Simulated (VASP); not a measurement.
# A VASP study of Cu2O (Cuprite) (PBE): structure first, properties next

What structure and properties does PBE give Cu2O (Cuprite), and how near are they to the measured ones? The steps: relaxing cell and atoms (PBE), second relaxation, single point with fields (PBE), band structure (PBE), density of states (PBE), zone-centre phonons (PBE), optical spectrum (PBE), electric field gradients (PBE), core-level energies (PBE), band structure (HSE06) and band structure (TB-mBJ). The start is a cell from a database of measured crystal structures.

Calculated with VASP 6.6.1; PBE; plane waves and PAW (Cu, O), in the first sound run; inputs show where later runs differ.

The experiments to compare with:

For Cu2O, cuprite, simple cubic (powder, 293 K), “Phonons, Nature of Bonding and Their Relation to Anomalous Thermal Expansion Behavior of M2O (M=Au, Ag, Cu)” (2013, arxiv:1311.4701) quotes earlier work: lattice constant a (cubic lattice parameter) 4.268 Å [room-temperature value, includes thermal expansion effects].

For Cu2O, cuprite (literature value for bulk), “Importance of surface oxygen vacancies for ultrafast hot carrier relaxation and transport in Cu2O” (2021, arxiv:2103.03167) quotes earlier work: band gap (direct band gap, experimental column) 2.17 eV.

Most raw output is cut from this account.

### Step 1. The structure

Before any relaxation, the start is as follows. Symmetry: Pn-3m, No. 224, cubic system. Conventional cell: a = 4.269 Å, b = 4.269 Å, c = 4.269 Å, α = 90.00°, β = 90.00°, γ = 90.00°. Cu has 2 O at 1.85 Å nearest. Nearest to O lie 4 Cu at 1.85 Å. Farther neighbours and most contacts between anions are not listed.

As a file:

```xyz
6
Lattice="4.2685 0.0000 0.0000 0.0000 4.2685 0.0000 0.0000 0.0000 4.2685" Properties=species:S:1:pos:R:3 pbc="T T T"
Cu    1.0671    1.0671    1.0671
Cu    1.0671    3.2014    3.2014
Cu    3.2014    3.2014    1.0671
Cu    3.2014    1.0671    3.2014
O     0.0000    0.0000    0.0000
O     2.1343    2.1343    2.1343
```

### Step 2. Relaxing cell and atoms (PBE)

Properties are meant for the cell that this level of theory prefers, so cell and atoms are relaxed first (ISIF = 3) until forces and stress are small; EDIFFG sets the threshold. PBE, the usual starting point, adds the gradient of the density.

INCAR reads:

```
SYSTEM = Cu2O
PREC = Accurate
ENCUT = 520
EDIFF = 1E-06
NELM = 100
ISMEAR = 0
SIGMA = 0.05
LREAL = .FALSE.
ALGO = Normal
GGA = PE
NBANDS = 34
LASPH = .TRUE.
LORBIT = 11
LWAVE = .FALSE.
LCHARG = .FALSE.
KPAR = 4
IBRION = 2
NSW = 60
ISIF = 3
EDIFFG = -0.01
```

POSCAR reads:

```
Cu2O
1.0
    4.2685000000      0.0000000000      0.0000000000
    0.0000000000      4.2685000000      0.0000000000
    0.0000000000      0.0000000000      4.2685000000
Cu O
4 2
Direct
    0.2500000000      0.2500000000      0.2500000000
    0.2500000000      0.7500000000      0.7500000000
    0.7500000000      0.7500000000      0.2500000000
    0.7500000000      0.2500000000      0.7500000000
    0.0000000000      0.0000000000      0.0000000000
    0.5000000000      0.5000000000      0.5000000000
```

KPOINTS reads:

```
Automatic mesh
0
Gamma
5 5 5
0 0 0
```

The projector-augmented-wave data sets are Cu and O (PBE family, release 64).

Started as:

```sh
$ mpirun -np 4 vasp_std
```

Wall time 11 s (4 MPI ranks of Intel Xeon 6975P-C (Granite Rapids), shared host); peak memory 0.72 GiB; 43 s of CPU time.

The gap is read on the k-mesh alone, so it is an upper bound where the band edges lie off the mesh. The run keeps the 48 symmetry operations of its start, so it cannot find a distortion of lower symmetry.

The steps of the relaxation:

| step | energy less that of the first step (eV) | largest force (eV/Å) | pressure (GPa) | volume (Å³) |
| --- | --- | --- | --- | --- |
| 1 | 0.0000 | 0.0000 | 3.23 | 77.77 |
| 2 | -0.0188 | 0.0000 | -1.16 | 80.75 |
| 3 | -0.0217 | 0.0000 | 0.02 | 79.94 |

| conventional cell, symmetrised | before | after | change |
| --- | --- | --- | --- |
| a (Å) | 4.269 | 4.308 | +0.9 % |
| b (Å) | 4.269 | 4.308 | +0.9 % |
| c (Å) | 4.269 | 4.308 | +0.9 % |
| volume (Å³/atom) | 12.96 | 13.32 | +2.8 % |

The relaxed structure:

```xyz
6
Lattice="4.3078 0.0000 0.0000 0.0000 4.3078 0.0000 0.0000 0.0000 4.3078" Properties=species:S:1:pos:R:3 pbc="T T T"
Cu    1.0770    1.0770    1.0770
Cu    1.0770    3.2309    3.2309
Cu    3.2309    3.2309    1.0770
Cu    3.2309    1.0770    3.2309
O     0.0000    0.0000    0.0000
O     2.1539    2.1539    2.1539
```

A gap read on the k-mesh alone can miss the band edges.

Numbers from this step:

```
electrons                       : 56
bands                           : 34
irreducible k-points            : 10
symmetry operations             : 48
free energy (TOTEN)             : -27.28 eV
Fermi energy                    : 4.631 eV
pressure                        : 0.01590 GPa
metallic                        : no
valence top at k                : 0, 0, 0
conduction bottom at k          : 0, 0, 0
least direct gap at k           : 0, 0, 0
SCF cycles over all ionic steps : 35
gap on the k-mesh               : 0.4661 eV
least direct gap on the k-mesh  : 0.4661 eV
```

It ends with forces that vanish by symmetry and a pressure of 0.02 GPa. The volume lies +2.8 % from that of the database's start.

### Step 3. Second relaxation

A relaxation keeps the plane waves of the cell it began with, so it is repeated from the new cell, on a basis made for it.

INCAR is that of step 2.

Edit POSCAR of step 2 so:

```diff
@@ -2,5 +2,5 @@
 1.0
-    4.2685000000      0.0000000000      0.0000000000
-    0.0000000000      4.2685000000      0.0000000000
-    0.0000000000      0.0000000000      4.2685000000
+    4.3078385414      0.0000000000      0.0000000000
+    0.0000000000      4.3078385414      0.0000000000
+    0.0000000000      0.0000000000      4.3078385414
 Cu O
```

KPOINTS is that of step 2.

Started as:

```sh
$ mpirun -np 4 vasp_std
```

Run time: 4.8 s. Hardware: 4 MPI ranks; peak memory 0.71 GiB.

Little changed from the start: no atom moved by 0.005 Å and no cell edge by 0.1 %.

Numbers from this step:

| Property | Result |
| --- | --- |
| free energy (TOTEN) | -27.29 eV |
| pressure | -0.04007 GPa |
| SCF cycles over all ionic steps | 15 |
| gap on the k-mesh | 0.4662 eV |
| least direct gap on the k-mesh | 0.4662 eV |

It ends with forces that vanish by symmetry and a pressure of -0.04 GPa. The volume moved by under 0.01 %: the run met its threshold at the first step.

### Step 4. Single point with fields (PBE)

A single point on the relaxed cell gives a clean self-consistent state, with density, ELF and potential written out.

Edit INCAR of step 3 so:

```diff
@@ -14,7 +14,5 @@
 LWAVE = .FALSE.
-LCHARG = .FALSE.
-KPAR = 4
-IBRION = 2
-NSW = 60
-ISIF = 3
-EDIFFG = -0.01
+LCHARG = .TRUE.
+ISIF = 2
+LELF = .TRUE.
+LVHAR = .TRUE.
```

POSCAR is that of step 3.

KPOINTS is that of step 3.

Started as:

```sh
$ mpirun -np 4 vasp_std
```

Elapsed: 5 s, on 4 MPI ranks; peak memory 0.49 GiB.

This step gave:

* SCF cycles: 15
* bands: 36
* Fermi energy: 4.660 eV
* pressure: -0.03758 GPa

Valence electrons inside each PAW sphere by angular momentum. Sphere charges, by row:

| atom | s (e) | p (e) | d (e) | tot (e) |
| --- | --- | --- | --- | --- |
| Cu1 | 0.414 | 0.305 | 9.224 | 9.943 |
| Cu2 | 0.414 | 0.305 | 9.224 | 9.943 |
| Cu3 | 0.414 | 0.305 | 9.224 | 9.943 |
| Cu4 | 0.414 | 0.305 | 9.224 | 9.943 |
| O5 | 1.544 | 3.466 | 0 | 5.01 |
| O6 | 1.544 | 3.466 | 0 | 5.01 |

ELF in the ac plane at fractional y = 0.250, with atoms of Cu within 0.2 Å of it. It is the smooth field of the valence electrons, not physical close to the nuclei.

Values, 14 rows by 14 columns, each cell a mean:
```
0.27 0.23 0.14 0.11 0.11 0.12 0.13 0.16 0.19 0.20 0.18 0.15 0.15 0.20
0.17 0.16 0.10 0.07 0.07 0.08 0.12 0.18 0.20 0.13 0.07 0.07 0.12 0.15
0.12 0.10 0.06 0.04 0.04 0.07 0.11 0.17 0.17 0.04 0.01 0.01 0.07 0.15
0.14 0.10 0.05 0.03 0.04 0.07 0.11 0.15 0.14 0.02 0.01 0.01 0.07 0.18
0.16 0.10 0.06 0.05 0.06 0.10 0.14 0.14 0.14 0.07 0.02 0.04 0.13 0.20
0.15 0.12 0.10 0.10 0.10 0.16 0.23 0.22 0.16 0.14 0.14 0.17 0.20 0.19
0.14 0.15 0.16 0.14 0.12 0.17 0.27 0.31 0.22 0.14 0.15 0.17 0.18 0.16
0.16 0.19 0.20 0.18 0.15 0.15 0.20 0.27 0.23 0.14 0.11 0.11 0.12 0.13
0.18 0.20 0.13 0.07 0.07 0.12 0.15 0.17 0.16 0.10 0.07 0.07 0.08 0.12
0.17 0.17 0.04 0.01 0.01 0.07 0.15 0.12 0.10 0.06 0.04 0.04 0.07 0.11
0.15 0.14 0.02 0.01 0.01 0.07 0.18 0.14 0.10 0.05 0.03 0.04 0.07 0.11
0.14 0.14 0.07 0.02 0.04 0.13 0.20 0.16 0.10 0.06 0.05 0.06 0.10 0.14
0.22 0.16 0.14 0.14 0.17 0.20 0.19 0.15 0.12 0.10 0.10 0.10 0.16 0.23
0.31 0.22 0.14 0.15 0.17 0.18 0.16 0.14 0.15 0.16 0.14 0.12 0.17 0.27
```
Columns run along a (4.3 Å), rows up along c (4.3 Å). Atoms in or near the plane, at fractional coordinates: Cu at (0.25, 0.25), Cu at (0.75, 0.75).

Electrostatic potential energy in the ac plane at fractional y = 0.250, with atoms of Cu within 0.2 Å of it. With pseudopotentials it is smooth inside the atoms' cores, unlike the true potential.

Values in eV, 14 rows by 14 columns, each cell a mean:
```
  1   2   2   2   2   2   2   1  -2 -10 -16 -15  -7  -1
  1   2   3   3   3   3   2  -1 -11 -27 -35 -34 -22  -7
  0   2   3   3   3   3   2  -4 -21 -40 -47 -46 -34 -15
  0   2   3   3   3   3   2  -4 -23 -42 -47 -47 -35 -16
  1   2   3   3   3   3   2  -2 -17 -34 -42 -40 -27 -10
  1   2   2   2   2   2   2   0  -5 -17 -23 -21 -11  -2
  2   1   1   0   0   1   1   1   0  -2  -4  -4  -1   1
  1  -2 -10 -16 -15  -7  -1   1   2   2   2   2   2   2
 -1 -11 -27 -35 -34 -22  -7   1   2   3   3   3   3   2
 -4 -21 -40 -47 -46 -34 -15   0   2   3   3   3   3   2
 -4 -23 -42 -47 -47 -35 -16   0   2   3   3   3   3   2
 -2 -17 -34 -42 -40 -27 -10   1   2   3   3   3   3   2
  0  -5 -17 -23 -21 -11  -2   1   2   2   2   2   2   2
  1   0  -2  -4  -4  -1   1   2   1   1   0   0   1   1
```
Columns run along a (4.3 Å; values clipped at the 3rd and 97th percentile), rows up along c (4.3 Å). Atoms in or near the plane, at fractional coordinates: Cu at (0.25, 0.25), Cu at (0.75, 0.75).

Valence density in the ac plane at fractional y = 0.250, with atoms of Cu within 0.2 Å of it. It is the smooth field of the valence electrons, not physical close to the nuclei.

Ten steps, logarithmic in the rise over the least value, from '_' (0 e/Å³) to '@' (14 e/Å³), each cell a mean:
```
::....________....--==--::::
....__________..--**####++::
..____________::==%%@@@@##--
..____________::++%%@@@@##==
..__________..::==##%%%%**--
__________....::::==++==--..
____........::::::::::::....
....--==--::::::....________
..--**####++::....__________
::==%%@@@@##--..____________
::++%%@@@@##==..____________
::==##%%%%**--..__________..
::::==++==--..__________....
::::::::::....____........::
```
Columns run along a (4.3 Å), rows up along c (4.3 Å). Atoms in or near the plane, at fractional coordinates: Cu at (0.25, 0.25), Cu at (0.75, 0.75).

In this run the pressure is -0.04 GPa, small enough to go on.

### Step 5. Band structure (PBE)

Levels along the symmetry lines show where the bands peak and cross; KPOINTS_OPT computes them in the converged potential.

INCAR reads:

```
SYSTEM = Cu2O
PREC = Accurate
ENCUT = 520
EDIFF = 1E-06
NELM = 100
ISMEAR = 0
SIGMA = 0.05
LREAL = .FALSE.
ALGO = Normal
GGA = PE
NBANDS = 44
LASPH = .TRUE.
LORBIT = 11
LWAVE = .FALSE.
LCHARG = .FALSE.
KPAR = 4
```

POSCAR is that of step 4.

KPOINTS is that of step 4.

KPOINTS_OPT reads:

```
Line mode
16
Line-mode
Reciprocal
  0.00000000   0.00000000   0.00000000 GAMMA
  0.00000000   0.50000000   0.00000000 X

  0.00000000   0.50000000   0.00000000 X
  0.50000000   0.50000000   0.00000000 M

  0.50000000   0.50000000   0.00000000 M
  0.00000000   0.00000000   0.00000000 GAMMA

  0.00000000   0.00000000   0.00000000 GAMMA
  0.50000000   0.50000000   0.50000000 R

  0.50000000   0.50000000   0.50000000 R
  0.00000000   0.50000000   0.00000000 X

  0.50000000   0.50000000   0.00000000 M
  0.50000000   0.50000000   0.50000000 R
```

Started as:

```sh
$ mpirun -np 4 vasp_std
```

Elapsed: 22 s, on 4 MPI ranks; peak memory 0.8 GiB; 83 s of CPU time.

This step gave:

- SCF cycles: 14
- bands: 44
- Fermi energy: 4.633 eV
- pressure: 0.1385 GPa
- least gap on mesh and path: 0.4657 eV
- least direct gap on mesh and path: 0.4661 eV

Electronic bands along the path, in eV, zero at the valence-band top; v1 is the highest filled band, c1 the lowest empty one:

| point | v4 | v3 | v2 | v1 | c1 | c2 | c3 | c4 |
| --- | --- | --- | --- | --- | --- | --- | --- | --- |
| Γ | -1.50 | 0.00 | 0.00 | 0.00 | 0.47 | 1.36 | 1.36 | 7.75 |
| 0.47 of the way | -1.50 | -1.18 | -0.12 | -0.12 | 0.93 | 2.14 | 2.53 | 7.15 |
| X | -1.14 | -1.14 | -0.37 | -0.37 | 2.19 | 2.19 | 4.25 | 4.25 |
| 0.53 of the way | -1.19 | -1.19 | -0.52 | -0.52 | 2.18 | 2.18 | 3.88 | 3.88 |
| M | -1.15 | -1.15 | -0.62 | -0.62 | 1.91 | 1.91 | 3.79 | 3.79 |
| 0.53 of the way | -1.45 | -1.13 | -0.52 | -0.23 | 1.30 | 2.54 | 3.05 | 5.63 |
| Γ | -1.50 | 0.00 | 0.00 | 0.00 | 0.47 | 1.36 | 1.36 | 7.75 |
| 0.47 of the way | -1.45 | -0.81 | -0.81 | -0.40 | 1.66 | 3.11 | 3.11 | 4.74 |
| R | -0.96 | -0.54 | -0.54 | -0.54 | 2.51 | 2.51 | 2.51 | 4.78 |
| 0.47 of the way | -1.16 | -1.01 | -0.70 | -0.55 | 2.29 | 2.92 | 3.06 | 4.48 |
| X | -1.14 | -1.14 | -0.37 | -0.37 | 2.19 | 2.19 | 4.25 | 4.25 |
| jump to M | -1.15 | -1.15 | -0.62 | -0.62 | 1.91 | 1.91 | 3.79 | 3.79 |
| 0.47 of the way | -0.93 | -0.93 | -0.81 | -0.57 | 1.77 | 3.31 | 3.37 | 3.37 |
| R | -0.96 | -0.54 | -0.54 | -0.54 | 2.51 | 2.51 | 2.51 | 4.78 |

Of the projections kept (Cu, O), the largest for each band there; the rest of the weight can lie on other orbitals:

| point | v4 | v3 | v2 | v1 | c1 | c2 | c3 | c4 |
| --- | --- | --- | --- | --- | --- | --- | --- | --- |
| Γ | Cu 1.00 | Cu 0.86 | Cu 0.86 | Cu 0.86 | Cu 0.88 | Cu 1.00 | Cu 1.00 | Cu 0.64 |
| X | Cu 0.84 | Cu 0.84 | Cu 0.87 | Cu 0.87 | Cu 0.64 | Cu 0.64 | Cu 1.00 | Cu 1.00 |
| M | Cu 0.84 | Cu 0.84 | Cu 0.87 | Cu 0.87 | Cu 0.88 | Cu 0.88 | Cu 0.51 | Cu 0.51 |
| Γ | Cu 1.00 | Cu 0.86 | Cu 0.86 | Cu 0.86 | Cu 0.88 | Cu 1.00 | Cu 1.00 | Cu 0.64 |
| R | Cu 0.98 | Cu 0.92 | Cu 0.92 | Cu 0.92 | Cu 0.55 | Cu 0.55 | Cu 0.55 | Cu 0.63 |
| X | Cu 0.84 | Cu 0.84 | Cu 0.87 | Cu 0.87 | Cu 0.64 | Cu 0.64 | Cu 1.00 | Cu 1.00 |

The path finds the gap of the mesh within 0.02 eV, so the mesh comes close to both band edges.

### Step 6. Density of states (PBE)

A density of states needs more k-points than a total energy; ISMEAR = -5 takes tetrahedra, and LORBIT projects the states on the PAW spheres. The mesh is finer than in the run before.

Edit INCAR of step 5 so:

```diff
@@ -5,3 +5,3 @@
 NELM = 100
-ISMEAR = 0
+ISMEAR = -5
 SIGMA = 0.05
@@ -16 +16,2 @@
 KPAR = 4
+NEDOS = 2001
```

POSCAR is that of step 5.

KPOINTS reads:

```
Automatic mesh
0
Gamma
8 8 8
0 0 0
```

Started as:

```sh
$ mpirun -np 4 vasp_std
```

Run time: 19 s. Hardware: 4 MPI ranks; peak memory 0.89 GiB.

Numbers from this step:

- irreducible k-points: 35
- Fermi energy: 4.414 eV
- pressure: 0.09704 GPa

The density of states has structure finer than the step of the table below, so its rows give means over 1 eV, whole bins alone (the curve runs from -12.0 to 7.33 eV). Peaks (eV: height): total -2.7: 13.5, -2.2: 35.7, -1.7: 38.9, -0.6: 14.0; Cu d -2.7: 11.4, -2.2: 32.7, -1.7: 37.3, -0.6: 10.2; O p -6.9: 5.74, -6.3: 2.38, -5.5: 6.88, -1.2: 1.44; Cu s -6.9: 1.46, -2.9: 0.386, -0.6: 1.21, 6.7: 0.417; Cu p -5.5: 1.48, -1.2: 0.303, 2.7: 0.569, 3.2: 0.579.

States under -12.0 eV and over 7.3 eV are left out. Density of states against energy, zero at the valence-band top; means over each step; values in states/eV/cell:

| energy (eV) | total | Cu d | O p | Cu s | Cu p |
| --- | --- | --- | --- | --- | --- |
| -8 | 0 | 0 | 0 | 0 | 0 |
| -7 | 4.58 | 0.981 | 2.02 | 0.483 | 0.0897 |
| -6 | 3.95 | 0.714 | 1.91 | 0.172 | 0.275 |
| -5 | 3.41 | 0.472 | 1.80 | 0.0161 | 0.363 |
| -4 | 0.652 | 0.319 | 0.0428 | 0.0753 | 0.0125 |
| -3 | 5.79 | 4.46 | 0.0521 | 0.229 | 0.0720 |
| -2 | 24.1 | 22.4 | 0.218 | 0.0782 | 0.118 |
| -1 | 7.45 | 5.94 | 0.653 | 0.298 | 0.117 |
| 0 | 1.88 | 1.35 | 0.221 | 0.157 | 0.0120 |
| 1 | 0.403 | 0.209 | 0.0411 | 0.0329 | 0.00740 |
| 2 | 2.29 | 0.649 | 0.289 | 0.188 | 0.237 |
| 3 | 2.73 | 0.525 | 0.488 | 0.0671 | 0.464 |
| 4 | 1.62 | 0.281 | 0.259 | 0.0969 | 0.255 |
| 5 | 1.54 | 0.239 | 0.171 | 0.226 | 0.198 |
| 6 | 1.79 | 0.195 | 0.113 | 0.327 | 0.263 |

The gap on this mesh is 0.47 eV. In the top eV of the valence band the largest shares in the PAW spheres are Cu d 73 %, O p 10 % and Cu s 8 %. The rest lies in smaller channels or between the spheres.

### Step 7. Zone-centre phonons (PBE)

Zone-centre modes test whether the atoms sit at a minimum within this cell. IBRION = 8 takes the force constants from linear response, which needs tightly converged orbitals.

INCAR reads:

```
SYSTEM = Cu2O
PREC = Accurate
ENCUT = 520
EDIFF = 1E-08
NELM = 100
ISMEAR = 0
SIGMA = 0.05
LREAL = .FALSE.
ALGO = Normal
GGA = PE
NBANDS = 34
LASPH = .TRUE.
LORBIT = 11
LWAVE = .FALSE.
LCHARG = .FALSE.
KPAR = 4
IBRION = 8
ISIF = 2
```

POSCAR is that of step 6.

KPOINTS reads:

```
Automatic mesh
0
Gamma
5 5 5
0 0 0
```

Started as:

```sh
$ mpirun -np 4 vasp_std
```

Wall time 61 s (4 MPI ranks); peak memory 1.4 GiB.

Energies printed during the response cycles are not total energies of the cell.

This step gave:

```
bands                     : 34
irreducible k-points      : 10
pressure of the cell      : 0.03323 GPa
largest force of the cell : 0 eV/Å
Fermi energy              : 4.631 eV
```

Transverse limit, no LO-TO splitting. Modes at Γ, with each element's share of the kinetic energy:

| mode | frequency (cm⁻¹) | symmetry | Cu % | O % |
| --- | --- | --- | --- | --- |
| 1 | -0.1 | acoustic | 89 | 11 |
| 2 | -0.1 | acoustic | 89 | 11 |
| 3 | -0.1 | acoustic | 89 | 11 |
| 4 | 69.1 | T2u | 100 | 0 |
| 5 | 69.1 | T2u | 100 | 0 |
| 6 | 69.1 | T2u | 100 | 0 |
| 7 | 83.3 | Eu | 100 | 0 |
| 8 | 83.3 | Eu | 100 | 0 |
| 9 | 143.9 | T1u | 89 | 11 |
| 10 | 143.9 | T1u | 89 | 11 |
| 11 | 143.9 | T1u | 89 | 11 |
| 12 | 338.3 | A2u | 100 | 0 |
| 13 | 497.0 | T2g | 0 | 100 |
| 14 | 497.0 | T2g | 0 | 100 |
| 15 | 497.0 | T2g | 0 | 100 |
| 16 | 609.6 | T1u | 23 | 77 |
| 17 | 609.6 | T1u | 23 | 77 |
| 18 | 609.6 | T1u | 23 | 77 |

Displacements in mode 4 (69.1 cm⁻¹), the largest set to 1:
```
Cu1 -0.13 -0.87  1.00
Cu2  0.13  0.73 -0.60
Cu3 -0.27 -0.73 -1.00
Cu4  0.27  0.87  0.60
O5   0.00  0.00  0.00
O6   0.00  0.00  0.00
```

Displacements in mode 15 (497.0 cm⁻¹), the largest set to 1:
```
Cu1  0.00  0.00  0.00
Cu2  0.00  0.00  0.00
Cu3  0.00  0.00  0.00
Cu4  0.00  0.00  0.00
O5  -0.17  1.00  0.12
O6   0.17 -1.00 -0.12
```

The three acoustic modes lie within 0.1 cm⁻¹ of zero, and all others are real. By the characters of their eigenvectors the optical modes sort into (cm⁻¹) Raman active: T2g 497; infrared active: T1u 144, T1u 610; silent: T2u 69, Eu 83, A2u 338. With a centre of inversion no mode is active in both.

### Step 8. Optical spectrum (PBE)

LOPTICS sums transitions from filled to empty bands. The mesh is finer than in the run before. NBANDS is raised for it.

INCAR reads:

```
SYSTEM = Cu2O
PREC = Accurate
ENCUT = 520
EDIFF = 1E-06
NELM = 100
ISMEAR = 0
SIGMA = 0.05
LREAL = .FALSE.
ALGO = Normal
GGA = PE
NBANDS = 76
LASPH = .TRUE.
LORBIT = 11
LWAVE = .FALSE.
LCHARG = .FALSE.
KPAR = 4
LOPTICS = .TRUE.
NEDOS = 1500
CSHIFT = 0.1
```

POSCAR is that of step 7.

KPOINTS reads:

```
Automatic mesh
0
Gamma
8 8 8
0 0 0
```

Started as:

```sh
$ mpirun -np 4 vasp_std
```

It took 23 s on 4 MPI ranks; peak memory 1.7 GiB; 72 s of CPU time.

With so small a gap the low-energy part of the spectrum hangs on the few k-points near the gap and is not converged. These are independent-particle spectra without excitons or local fields, and fine structure depends on the mesh and on CSHIFT.

Numbers from this step:

```yaml
scf_cycles: 13
bands: 76
irreducible_k_points: 35
fermi_energy: 4.625 eV
pressure: -0.2164 GPa
```

The imaginary dielectric function, xx has structure finer than the step of the table below, so its rows give means over 1 eV, whole bins alone (the curve runs from 0 to 25.0 eV). Peaks (eV: height): 3.1: 13.6, 3.7: 12.6.

The imaginary dielectric function, xx by photon energy; means over each step:

| photon energy (eV) | imaginary dielectric function, xx |
| --- | --- |
| 1 | 0.735 |
| 2 | 3.77 |
| 3 | 10.8 |
| 4 | 10.00 |
| 5 | 4.91 |
| 6 | 3.19 |
| 7 | 3.04 |
| 8 | 2.92 |
| 9 | 2.21 |
| 10 | 2.03 |
| 11 | 1.83 |
| 12 | 1.48 |
| 13 | 1.31 |
| 14 | 1.09 |
| 15 | 1.09 |
| 16 | 0.976 |
| 17 | 1.01 |
| 18 | 0.982 |
| 19 | 0.829 |
| 20 | 0.664 |
| 21 | 0.604 |
| 22 | 0.540 |
| 23 | 0.540 |
| 24 | 0.503 |

Table of real dielectric function, xx by photon energy:

photon energy (eV), real dielectric function, xx and a bar from the least value:
```
        0        9.0 ########################
        1       10.2 ###########################
        2       11.3 ##############################
        3        8.5 #######################
        4       -0.4 #
        5       -0.2 #
        6        0.5 ###
        7        1.4 #####
        8       -0.7 
        9        0.2 ##
       10        0.6 ###
       11        0.3 ##
       12        0.3 ###
       13        0.2 ##
       14        0.5 ###
       15        0.4 ###
       16        0.5 ###
       17        0.7 ###
       18        0.4 ###
       19        0.3 ##
       20        0.5 ###
       21        0.4 ###
       22        0.6 ###
       23        0.6 ###
       24        0.6 ###
```

The mean of ε2 over directions passes 5 % of its top at 1.18 eV, against a least direct gap of 0.47 eV on this mesh, so the first direct transitions are weak, forbidden or few.

(Continued in part 2 of 2.)

[Lines on the potential files, build, host, timing and source positions are cut from VASP's logs without a mark.]

[Logs are printed without paths, hosts, clocks, repeated set-up lines and the standing remarks that a program may print on its own settings, such as how far it seeks lower states.]

[Hosts, paths, dates, database ids (printed as entryN), source tags and the programs' standing remarks are cut or masked in the printed files.]

[A measured line is paired with the nearest computed mode of its activity, which favours agreement.]

[In band tables of VASP the shares of atoms and orbitals are scaled to a sum of 1 inside the atoms' spheres.]
